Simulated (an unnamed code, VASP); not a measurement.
# SnS2 (Berndtite-2T) in two plane-wave programs, part 2 of 2

Aim: how closely do two programs agree when they are given the same cell, functional and k mesh?  The cell comes out of the VASP series on this material, whose earlier steps may have relaxed, scaled or displaced it; both programs get it as it stands.

VASP 6.6.1 and the unnamed code.

So far: Starting point; VASP: zone-centre phonons, PBE with D3(BJ).

## 3. The unnamed code: zone-centre phonons, PBE with D3(BJ)

Level of this step: the unnamed code beside VASP: Kohn-Sham DFT, plane waves, PBE with D3(BJ) (unnamed code).

The unnamed code runs on its default PAW (the set named soft_2) files.

The same cell, functional, mesh and smearing now go to the unnamed code, which takes its cutoff from its data sets.

File input.yaml:

```yaml
crystal:
  lattice:
    - [3.6656858516, 0.0, 0.0]
    - [-1.8328429258, 3.1745770698, 0.0]
    - [0.0, 0.0, 5.8070659401]
  atoms:
    - { symbol: Sn, position: [0.0, 0.0, 0.0] }
    - { symbol: S, position: [0.3333333333, 0.6666666667, 0.2547193894] }
    - { symbol: S, position: [0.6666666667, 0.3333333333, 0.7452806106] }
hamiltonian:
  xc: pbe
  pseudopotentials: { kind: paw }
  dispersion: d3bj
kpoints:
  mp_grid: { grid: [14, 14, 8] }
scf:
  occupations: { method: gaussian, width: 0.05 }
phonons:
  method: dfpt
  qpoints: [[0, 0, 0]]
```

On the command line:

```console
> dft run input.yaml --threads 4 --pin off --max-ram 9216MiB --backend cpu --events-out ev --progress --plain --runs-dir out
```

Numbers of over 12 decimals in the logs are rounded to 6 here.

The log of the run:

```text
Engine: dft, aarch64-unknown-linux-gnu
Pseudopotentials: kind: paw
Pseudopotential: Sn, paw, valence charge 14, recommended cutoff 420 eV (normal), Sn.paw
Pseudopotential: S, paw, valence charge 6, recommended cutoff 420 eV (normal), S.paw
Functional definition: PBE
  parameter kappa = 0.804
  parameter beta = 0.066725
  exchange = pbe_x(kappa = kappa, mu = beta*pi^2/3)
  correlation = pbe_c(beta = beta)
Crystal: 3 atoms, lattice volume = 67.577 Å³
Basis set: ecut = 420 eV, 1315 PW (Γ), exchange–correlation on 50×50×80 points (8 copies of the dense FFT grid, shifted against one another)
Bands: 17, of which v1, the nominal top of the filled ones, is band 13 counted from 1 (12 counted from 0)
Symmetry: 12 space group operations
k-points: 429 of 1568 (irreducible under 2 space group operations, time reversal used)
Non-local potential: Sn, projectors of the file, l = 0: 2, l = 1: 2, l = 2: 2, l = 3: 2
Non-local potential: S, projectors of the file, l = 0: 2, l = 1: 2, l = 2: 2
PAW form: soft (Blöchl's): semilocal exchange-correlation on the pseudo side does not see the compensation charge
PAW one-centre angular grid: Sn, 590 points (default); XC on 64 Gauss nodes
PAW one-centre angular grid: S, 110 points (default); XC on 64 Gauss nodes
Initial density: superposition of atomic densities (neutral atoms: chi_scale 0, normalization atom), corrected by the library's trained network
Initial wavefunctions: pseudopotential atomic-orbital guess
Functional: x = pbe(κ = 0.804, μ = 0.219515), c = pbe(β = 0.066725)
SCF iter   1: F=—  HF=-7830.400346 eV  |F-HF|=—  |Δ(HF+E_count)|=         —  Δρ=1.12e-3  dr2=5.95e-4  ethr=1.77e-3  ⟨swp⟩=6.2  Hψ=42789  notcnv=0
preconditioner: auto → Resta (q_TF=auto, 2.327 Å⁻¹)  ε∞=3.1  [insulator: Δε(μ)=1.266 eV  Ē_g=16.034 eV  σ=0.050 eV  W_gap=1.00  n_scr=22 (ndim 8)  ℏωp=23.0 eV  f_vac=0.018  D(μ)=0.00/eV (n_scr^D=0)  ε∞_Penn≈3.1]
SCF iter   2: F=—  HF=-7830.399766 eV  |F-HF|=—  |Δ(HF+E_count)|=   5.80e-4  Δρ=6.05e-4  dr2=2.39e-4  ethr=2.29e-6  ⟨swp⟩=2.0  Hψ=16387  notcnv=0
SCF iter   3: F=—  HF=-7830.399951 eV  |F-HF|=—  |Δ(HF+E_count)|=   1.85e-4  Δρ=3.77e-4  dr2=7.18e-5  ethr=9.18e-7  ⟨swp⟩=2.0  Hψ=12870  notcnv=0
SCF iter   4: F=—  HF=-7830.399914 eV  |F-HF|=—  |Δ(HF+E_count)|=   3.71e-5  Δρ=1.54e-4  dr2=1.27e-5  ethr=2.76e-7  ⟨swp⟩=2.0  Hψ=9528  notcnv=0
SCF iter   5: F=—  HF=-7830.399911 eV  |F-HF|=—  |Δ(HF+E_count)|=   2.69e-6  Δρ=4.53e-5  dr2=2.45e-6  ethr=4.88e-8  ⟨swp⟩=2.0  Hψ=12870  notcnv=0
SCF iter   6: F=—  HF=-7830.399910 eV  |F-HF|=—  |Δ(HF+E_count)|=   1.13e-6  Δρ=2.30e-5  dr2=3.98e-7  ethr=9.43e-9  ⟨swp⟩=2.3  Hψ=8979  notcnv=0
SCF iter   7: F=—  HF=-7830.399910 eV  |F-HF|=—  |Δ(HF+E_count)|=   1.31e-7  Δρ=6.09e-6  dr2=2.59e-8  ethr=1.53e-9  ⟨swp⟩=2.0  Hψ=12870  notcnv=0
SCF iter   8: F=—  HF=-7830.399910 eV  |F-HF|=—  |Δ(HF+E_count)|=   9.64e-9  Δρ=1.03e-6  dr2=7.79e-10  ethr=9.96e-11  ⟨swp⟩=2.0  Hψ=12870  notcnv=0
SCF iter   9: F=-7830.399910 eV  HF=-7830.399910 eV  |F-HF|=3.64e-12  |Δ(HF+E_count)|=  2.66e-10  Δρ=5.40e-8  dr2=1.92e-12  ethr=1.00e-12  ⟨swp⟩=5.1  Hψ=40439  notcnv=0
SCF 1 converged in 9 iterations: F = -7830.399910 eV  dr2 = 1.92e-12
  greatest PAW one-centre occupation: 0.993 electrons in one spin orbital (limit 2), on the Sn atom at site 0 (counted from 0), in its partial waves of l = 2
DFPT response loops at Γ: preconditioner auto → Resta (q_TF=auto, 2.327 Å⁻¹)  ε∞=6.9 (no band partly filled); β = 1.00, the filter's whole step (`scf.mixing.beta` (0.50) is not read by the response loops at its default; to damp them type it under 1.00, their step now; it binds the ground state too); Broyden in place of MSR1
SCF converged after 9 iterations
Free energy (F): -7830.399910 eV
Harris-Foulkes:  -7830.399910 eV  (|F-HF|=3.64e-12)
Internal energy: -7830.399910 eV  (E = F + TS)
E sigma→0 (E₀):  -7830.399910 eV
Fermi energy:    7.338340 eV
--- Per-component energies (eV) ---
  E_band       = -116.494555
  E_kinetic    = 400.656485
  E_local      = -1540.815242  (includes V_loc(G=0)·N_el)
  E_nonlocal   = 27.033928
  E_hartree    = 820.193880
  E_xc         = -574.808612
  E_vxc        = -268.889484  (∫ρ·V_xc dr)
  E_paw        = -5343.192118  (= ΣΔE_a)
  E_vpaw       = -374.868000  (= ΣTr[D̂ρ^β])
  E_aug_tail   = 0.000003  (compensation charges beyond the density's cutoff)
  E_ewald      = -1618.481595
  E_disp       = -0.986638  (pairwise vdW)
  E_smearing   = -0.000000  (= −TS)
  E_closure    = -0.000000  (closes the sum)
  Σ components = -7830.399910   (vs F -7830.399910, Δ=0.00e0)
--- Band table (eV; the first three rows and the last of 429) ---
  k-point 0: bands = [... 9 lower, 5.9661, 6.2043, 6.2043, 6.6976, 8.4194, 10.2160, 12.0061, 12.0061]
  k-point 1: bands = [... 9 lower, 5.9425, 6.2365, 6.2365, 6.3337, 8.6977, 10.2298, 11.9589, 11.9589]
  k-point 2: bands = [... 9 lower, 5.9006, 5.9006, 6.2996, 6.2996, 9.1671, 10.2612, 11.8496, 11.8496]
  k-point 428: bands = [... 9 lower, 3.4250, 4.0852, 5.0878, 5.9695, 8.8784, 12.4987, 13.3266, 13.4343]
--- Phonons (Γ-DFPT): 4 representative perturbations + reference, on 429 of 1568 k-points (Σ response iterations 12) ---
  k mesh reduced under 2 symmetry operations, with k and −k counted as one. Each operation leaves every solved perturbation unchanged. A smaller set is not used because it would not reduce the number of displacements times k-points to solve
  ASR residual: 9.325e-5 → 0.000e0 eV/Å²; symmetrization residual: 6.503e-6 eV/Å²
  pairwise dispersion correction: d3bj (s6 = 1.0, s8 = 0.7875, a1 = 0.4289, a2_bohr = 4.4407), with the weights of each atom's references fixed at the reference crystal's, and the forces and stress that the weights' published response gives there kept as a pressure on the atom's counted neighbours (hamiltonian.dispersion)
  ASR residual per site (eV/Å²): 5.54e-5 9.32e-5 9.32e-5
  Γ frequencies (cm⁻¹): 0.00 0.00 0.00 201.77 201.77 207.38 207.38 307.72 334.08
  non-analytic LO–TO correction: not included (Born effective charges unavailable; polar crystals: no LO–TO splitting at Γ)
--- Phonons (arbitrary-q DFPT): 1 explicit q-point ---
  q = [0, 0, 0] (of the zone-centre solve; hermiticity 7.11e-7, symmetrization 9.20e-8): -0.00 0.00 0.00 201.77 201.77 207.38 207.38 307.72 334.08
  sum rule: each row above includes the acoustic sum rule's correction from the zone centre's row sums; it moved no ω² by more than (0.89 cm⁻¹)²
```

Run time: 49 s. Hardware: 4 threads of Arm Neoverse V2, shared host; peak memory 1.8 GiB.

In the SCF lines HF is the Harris–Foulkes energy and dr2 the Hartree energy of the density residual, in eV; the loop may stop once dr2 is under the threshold and the program's other checks hold. Hψ counts applications of the Hamiltonian.

## 4. Differences

Known differences besides the PAW data sets themselves: the cutoff is 420 eV in the unnamed code and 400 eV in VASP; VASP leaves aspherical gradient terms in its spheres out (LASPH is not set), the unnamed code keeps them; the unnamed code takes the dispersion share of the force constants at frozen C6 weights, VASP differentiates the full forces; VASP uses finite displacements, the unnamed code perturbation theory. Total energies have different zeros and are not compared.

Both answers:

```tsv
quantity	unnamed code	VASP	difference
mode 4 to 5 (cm⁻¹)	201.8	201.5	+0.15 %
mode 6 to 7 (cm⁻¹)	207.4	206.9	+0.26 %
mode 8 (cm⁻¹)	307.7	308.0	-0.08 %
mode 9 (cm⁻¹)	334.1	334.7	-0.19 %
```

## 5. Outcome

```json
{
 "difference in mode 6 to 7 (zone-centre phonons, PBE with D3(BJ))": "0.26 %"
}
```

The difference in mode 6 to 7 is 0.26 % (zone-centre phonons, PBE with D3(BJ)), within the 3 % picked in this series as the mark of a large difference. Differences of this kind measure data sets and numerical settings, not the functional's error against experiment.

[Lines on the potential files, build, host, timing and source positions are cut from VASP's logs without a mark.]

[Logs are printed without paths, hosts, clocks, repeated set-up lines and the standing remarks that a program may print on its own settings, such as how far it seeks lower states.]

[Hosts, paths, dates, database ids (printed as entryN), source tags and the programs' standing remarks are cut or masked in the printed files.]
